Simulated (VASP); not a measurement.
# TiSb2 (I4/mcm) in VASP: single point with PBEsol

Aim: the single point of TiSb2 with PBEsol.

All numbers are computed with VASP 6.6.1; they aren't measurements. Logs are shortened: lines on timing, memory, paths and dates and some standing lists are left out, and cuts for length are marked.

## 1. The cell of the first run

Symmetry: I4/mcm, No. 140, tetragonal system. Conventional cell: a = 6.747 Å, b = 6.747 Å, c = 5.857 Å, α = 90.00°, β = 90.00°, γ = 90.00°. Within 3.9 Å of Ti (site symmetry 422) lie 2 Ti at 2.93 Å and 8 Sb at 2.95 Å. Within 3.8 Å of Sb (site symmetry m2m) lie 11 Sb at 2.91 to 3.62 Å and 4 Ti at 2.95 Å.

## 2. Single point, PBEsol (22.22 Å³/atom)

INCAR

```
SYSTEM = TiSb2
PREC     = Accurate       ! precision mode
ENCUT    = 520            ! plane-wave cutoff, eV
EDIFF    = 1E-6           ! SCF threshold, eV
ISMEAR   = 0              ! smearing method
SIGMA    = 0.1            ! smearing width, eV
LREAL    = .FALSE.        ! projectors in reciprocal space
LASPH    = .TRUE.         ! aspherical terms in the spheres
NELM     = 80             ! most SCF steps
ALGO     = Normal         ! electronic algorithm
ISIF     = 2              ! what is computed and relaxed
LWAVE    = .FALSE.        ! write WAVECAR
LCHARG   = .FALSE.        ! write CHGCAR
GGA      = PS             ! functional
NBANDS   = 31             ! bands
```

KPOINTS

```
Automatic mesh
0
G
  8 8 8
  0 0 0
```

POSCAR

```
TiSb2
1.0
   -3.3734964011      3.3734964011      2.9287410974
    3.3734964011     -3.3734964011      2.9287410974
    3.3734964011      3.3734964011     -2.9287410974
Ti Sb
2 4
Direct
    0.2500000000      0.2500000000      0.0000000000
    0.7500000000      0.7500000000      0.0000000000
    0.6526966846      0.1526966846      0.8053933692
    0.1526966846      0.3473033154      0.5000000000
    0.3473033154      0.8473033154      0.1946066308
    0.8473033154      0.6526966846      0.5000000000
```

Potentials or basis: VASP PAW PBE potentials, release 64 (Ti_sv, Sb).

On the command line:

```console
$ cat potpaw_PBE.64/Ti_sv/POTCAR potpaw_PBE.64/Sb/POTCAR > POTCAR
$ mpirun -np 1 vasp_std > vasp.out
```

OUTCAR:

```text
SYSTEM = TiSb2
   PREC = Accurate
   ENCUT = 520
   EDIFF = 1E-6
   ISMEAR = 0
   LREAL = .FALSE.
   LASPH = .TRUE.
   NELM = 80
   ISIF = 2
   GGA = PS

 ion  position               nearest neighbor table
   1  0.250  0.250  0.000-   6 2.95   5 2.95   4 2.95   4 2.95   6 2.95   3 2.95   5 2.95   3 2.95

   2  0.750  0.750  0.000-   5 2.95   4 2.95   6 2.95   6 2.95   3 2.95   4 2.95   3 2.95   5 2.95

   3  0.653  0.153  0.805-   5 2.91   2 2.95   1 2.95   2 2.95   1 2.95   5 3.47   5 3.47   6 3.58
                             4 3.58   4 3.58   6 3.58   6 3.62   4 3.62   4 3.62   6 3.62
   4  0.153  0.347  0.500-   6 2.91   1 2.95   2 2.95   1 2.95   2 2.95   6 3.47   6 3.47   5 3.58
                             3 3.58   3 3.58   5 3.58   3 3.62   5 3.62   3 3.62   5 3.62
   5  0.347  0.847  0.195-   3 2.91   1 2.95   2 2.95   1 2.95   2 2.95   3 3.47   3 3.47   6 3.58
                             4 3.58   6 3.58   4 3.58   6 3.62   4 3.62   6 3.62   4 3.62
   6  0.847  0.653  0.500-   4 2.91   2 2.95   1 2.95   2 2.95   1 2.95   4 3.47   4 3.47   5 3.58
                             3 3.58   3 3.58   5 3.58   3 3.62   5 3.62   5 3.62   3 3.62

  LATTYP: Found a body centered tetragonal cell.
 ALAT       =     6.7469928022
 C/A-ratio  =     0.8681619155

  Lattice vectors:

 A1 = (  -3.3734964011,   3.3734964011,   2.9287410974)
 A2 = (   3.3734964011,  -3.3734964011,   2.9287410974)
 A3 = (   3.3734964011,   3.3734964011,  -2.9287410974)

Analysis of symmetry for initial positions (statically):
=====================================================================
 Subroutine PRICEL returns:
 Original cell was already a primitive cell.

 Routine SETGRP: Setting up the symmetry group for a
 body centered tetragonal supercell.

 Subroutine GETGRP returns: Found 16 space group operations
 (whereof  8 operations were pure point group operations)
 out of a pool of 16 trial point group operations.

The static configuration has the point symmetry C_4h.
 The point group associated with its full space group is D_4h.

Analysis of symmetry for dynamics (positions and initial velocities):
=====================================================================
 Subroutine PRICEL returns:
 Original cell was already a primitive cell.

 Routine SETGRP: Setting up the symmetry group for a
 body centered tetragonal supercell.

 Subroutine GETGRP returns: Found 16 space group operations
 (whereof  8 operations were pure point group operations)
 out of a pool of 16 trial point group operations.

The dynamic configuration has the point symmetry C_4h.
 The point group associated with its full space group is D_4h.

 Subroutine INISYM returns: Found 16 space group operations
 (whereof  8 operations are pure point group operations),
 and found     1 'primitive' translations

----------------------------------------------------------------------------------------

                                     Primitive cell

  volume of cell :     133.3219

  direct lattice vectors                    reciprocal lattice vectors
    -3.373496401  3.373496401  2.928741097     0.000000000  0.148214179  0.170721816
     3.373496401 -3.373496401  2.928741097     0.148214179  0.000000000  0.170721816
     3.373496401  3.373496401 -2.928741097     0.148214179  0.148214179  0.000000000

  length of vectors
     5.598078273  5.598078273  5.598078273     0.226082687  0.226082687  0.209606502

  position of ions in fractional coordinates (direct lattice)
     0.250000000  0.250000000  0.000000000
     0.750000000  0.750000000  0.000000000
     0.652696685  0.152696685  0.805393369
     0.152696685  0.347303315  0.500000000
     0.347303315  0.847303315  0.194606631
     0.847303315  0.652696685  0.500000000

  ion indices of the primitive-cell ions
   primitive index   ion index
                 1           1
                 2           2
                 3           3
                 4           4
                 5           5
                 6           6

----------------------------------------------------------------------------------------

 KPOINTS: Automatic mesh

Automatic generation of k-mesh.
 Grid dimensions read from file:
 generate k-points for:    8    8    8

 Generating k-lattice:

  Cartesian coordinates                     Fractional coordinates (reciprocal lattice)
     0.000000000  0.018526772  0.021340227     0.125000000  0.000000000  0.000000000
     0.018526772  0.000000000  0.021340227     0.000000000  0.125000000  0.000000000
     0.018526772  0.018526772  0.000000000     0.000000000  0.000000000  0.125000000

  Length of vectors
     0.028260336  0.028260336  0.026200813

  Shift w.r.t. Gamma in fractional coordinates (k-lattice)
     0.000000000  0.000000000  0.000000000

 Subroutine IBZKPT returns following result:
 ===========================================

 Found     59 irreducible k-points:

 Following reciprocal coordinates:
            Coordinates               Weight
  0.000000  0.000000  0.000000      1.000000
  0.125000  0.000000  0.000000      8.000000
  0.250000  0.000000  0.000000      8.000000
  0.375000  0.000000 -0.000000      8.000000
  0.500000  0.000000  0.000000      4.000000
  0.125000  0.125000  0.000000      8.000000
[... 16 lines left out ...]
  0.250000  0.125000  0.125000     16.000000
  0.375000  0.125000  0.125000      8.000000
 [... further k-points ...]
   k-points           NKPTS =     59   k-points in BZ     NKDIM =     59   number of bands    NBANDS=     31
   number of dos      NEDOS =    301   number of ions     NIONS =      6
   total plane-waves  NPLWV =  74088
   dimension x,y,z NGX =    42 NGY =   42 NGZ =   42
   dimension x,y,z NGXF=    84 NGYF=   84 NGZF=   84
   ions per type =               2   4
   NGX,Y,Z   is equivalent  to a cutoff of  12.47, 12.47, 12.47 a.u.
   NGXF,Y,Z  is equivalent  to a cutoff of  24.95, 24.95, 24.95 a.u.
 SYSTEM =  TiSb2
   PREC   = accura    normal or accurate (medium, high low for compatibility)
   ISTART =      0    job   : 0-new  1-cont  2-samecut
   ICHARG =      2    charge: 1-file 2-atom 10-const
   ISPIN  =      1    spin polarized calculation?
   LNONCOLLINEAR =      F non collinear calculations
   LSORBIT =      F    spin-orbit coupling
   LASPH  =      T    aspherical Exc in radial PAW
   ENCUT  =  520.0 eV  38.22 Ry    6.18 a.u.  10.41 10.41 10.41*2*pi/ulx,y,z
   NELM   =     80;   NELMIN=  2; NELMDL= -5     # of ELM steps
   EDIFF  = 0.1E-05   stopping-criterion for ELM
   LREAL  =      F    real-space projection
[... 7 lines left out ...]
   TEBEG  =    0.0;   TEEND  =   0.0 temperature during run
   PSTRESS=    0.0 pullay stress
   NELECT =      44.0000    total number of electrons
   NUPDOWN=      -1.0000    fix difference up-down
   EMIN   =  10.00;   EMAX   =-10.00  energy-range for DOS
   EFERMI =   0.00;   METHOD = LEGACY
   ISMEAR =     0;   SIGMA  =   0.10  broadening in eV -4-tet -1-fermi 0-gaus
   EFERMI_NEDOS =   21; number of points for ismear=-14 and -15
   IALGO  =     38    algorithm
   IMIX   =      4    mixing-type and parameters
     AMIX     =   0.40;   BMIX     =  1.00
     AMIX_MAG =   1.60;   BMIX_MAG =  1.00
  volume/ion in A,a.u.               =      22.22       149.95
  Fermi-wavevector in a.u.,A,eV,Ry     =   1.131337  2.137916 17.414408  1.279923
  Thomas-Fermi vector in A             =   2.268035
   LORBIT       =      0    0 simple, 1 ext, 2 COOP (PROOUT), +10 PAW based schemes
   GGA     = PS    functional components
   LHFCALC =     F    Hartree Fock is set to
   AEXX    =    0.0000 exact exchange contribution
   IVDW    =     0    specifies the selected vdW correction
   LEPSILON=     F    determine dielectric tensor
   LRPA    =     F    only Hartree local field effects (RPA)
 non-spin polarized calculation
 Gauss-broadening in eV      SIGMA  =   0.10
  energy-cutoff  :      520.00
  volume of cell :      133.32
 maximum number of plane-waves:      3635
 NGX is ok and might be reduce to    42
   NGX = 21   NGY = 21   NGZ = 21

 number of electron      43.9999996 magnetization

 Free energy of the ion-electron system (eV)
  ---------------------------------------------------
  ext. energy  EPLUGINS =         0.00000000
  ---------------------------------------------------
  free energy    TOTEN  =       -37.61959915 eV

  energy without entropy =      -37.61189882  energy(sigma->0) =      -37.61574899

 E-fermi :   9.1479     XC(G=0): -10.9231

 val. band max:        9.1300914273   @ k =  -0.2500  -0.3750   0.2500
 cond. band min:       9.1537085767   @ k =   0.3750   0.2500   0.1250
 fundamental gap:      0.0236171495
 Fermi energy:         9.1479446368

 k-point     1 :       0.0000    0.0000    0.0000
  band No.  band energies     occupation
      1     -47.7191      2.00000
      2     -47.6807      2.00000
      3     -24.1924      2.00000
      4     -24.1333      2.00000
      5     -24.1333      2.00000
      6     -24.0945      2.00000
[... 23 lines left out ...]
     30      11.4452      0.00000
     31      12.6734      0.00000

 k-point     2 :       0.1250    0.0000    0.0000
  band No.  band energies     occupation
      1     -47.7177      2.00000
      2     -47.6821      2.00000
      3     -24.1798      2.00000
      4     -24.1319      2.00000
      5     -24.1319      2.00000
      6     -24.0960      2.00000
[... 23 lines left out ...]
     30      11.4217      0.00000
     31      12.2029      0.00000

 k-point     3 :       0.2500    0.0000    0.0000
  band No.  band energies     occupation
      1     -47.7135      2.00000
      2     -47.6863      2.00000
      3     -24.1438      2.00000
      4     -24.1278      2.00000
      5     -24.1278      2.00000
      6     -24.1003      2.00000
[... 703 lines left out ...]
     30      11.4483      0.00000
     31      11.7376      0.00000

 k-point    24 :       0.3750    0.1250    0.1250
  band No.  band energies     occupation
      1     -47.7000      2.00000
      2     -47.7000      2.00000
      3     -24.1154      2.00000
      4     -24.1154      2.00000
      5     -24.1130      2.00000
      6     -24.1130      2.00000
[... 23 lines left out ...]
     30      11.2675      0.00000
     31      11.8966      0.00000

 [... further k-points ...]

------------------------ aborting loop because EDIFF is reached ----------------------------------------

  FORCE on cell =-STRESS in cart. coord.  units (eV):
  Direction    XX          YY          ZZ          XY          YZ          ZX
  --------------------------------------------------------------------------------------
  -------------------------------------------------------------------------------------
  Total       -4.0931294     -4.0931294     -4.1988853      0.0000000      0.0000000     -0.0000000
  in kB      -49.1886138    -49.1886138    -50.4595209      0.0000000      0.0000000     -0.0000000
  external PRESSURE =     -49.6122495 kB  Pullay stress =       0.0000000 kB

 VOLUME and BASIS-vectors are now :
 -----------------------------------------------------------------------------
  energy-cutoff  :      520.00
  volume of cell :      133.32
      direct lattice vectors                 reciprocal lattice vectors
    -3.373496401  3.373496401  2.928741097     0.000000000  0.148214179  0.170721816
     3.373496401 -3.373496401  2.928741097     0.148214179  0.000000000  0.170721816
     3.373496401  3.373496401 -2.928741097     0.148214179  0.148214179  0.000000000

 POSITION                                       TOTAL-FORCE (eV/Angst)
 -----------------------------------------------------------------------------------
      0.00000      0.00000      1.46437        -0.000000      0.000000     -0.000000
      0.00000      0.00000      4.39311        -0.000000     -0.000000     -0.000000
      1.03024      4.40374      0.00000         0.006030      0.006030      0.000000
      2.34325      1.03024      0.00000        -0.006030      0.006030     -0.000000
      2.34325     -1.03024      2.92874        -0.006030     -0.006030     -0.000000
      1.03024      2.34325      2.92874         0.006030     -0.006030     -0.000000
 -----------------------------------------------------------------------------------
    total drift:                               -0.000000      0.000000      0.000000

  FREE ENERGIE OF THE ION-ELECTRON SYSTEM (eV)
  ---------------------------------------------------
  free  energy   TOTEN  =       -37.6195991516 eV

  energy  without entropy=      -37.6118988240  energy(sigma->0) =      -37.61574899
```

It took 2.6 min on 1 thread of Intel Xeon 6975P-C (Granite Rapids), shared host; peak memory 0.37 GiB.

What came out:

* Free energy: -37.6196 eV
* Pressure: -5.0 GPa
* Largest force: 0.009 eV/Å
* Band gap on the k mesh: zero (bands 22 and 23 overlap by 0.54 eV)

Forces in eV/Å, atoms in the order of the input:
```
Ti   0.000  0.000  0.000
Ti   0.000  0.000  0.000
Sb   0.006  0.006  0.000
Sb  -0.006  0.006  0.000
Sb  -0.006 -0.006  0.000
Sb   0.006 -0.006  0.000
```

Levels at points of the mesh, in eV from the Fermi level:
```
           k point  band 20  band 21  band 22  band 23  band 24  band 25
(0.00, 0.00, 0.00)    -2.45    -1.57    -0.83     0.35     0.76     1.31
(0.50, 0.00, 0.00)    -1.20    -0.57    -0.57     0.46     0.46     0.92
(0.50, 0.50, 0.00)    -1.90    -0.67    -0.61     0.22     0.65     0.97
(0.50, 0.50, 0.50)    -0.50    -0.47     0.55     0.55     0.62     0.74
```

Caveat: the cell stands under tension; the PAW data sets were made with another functional, which shifts forces and pressure a little; spin-orbit coupling is left out, which moves the levels of the heavy elements.
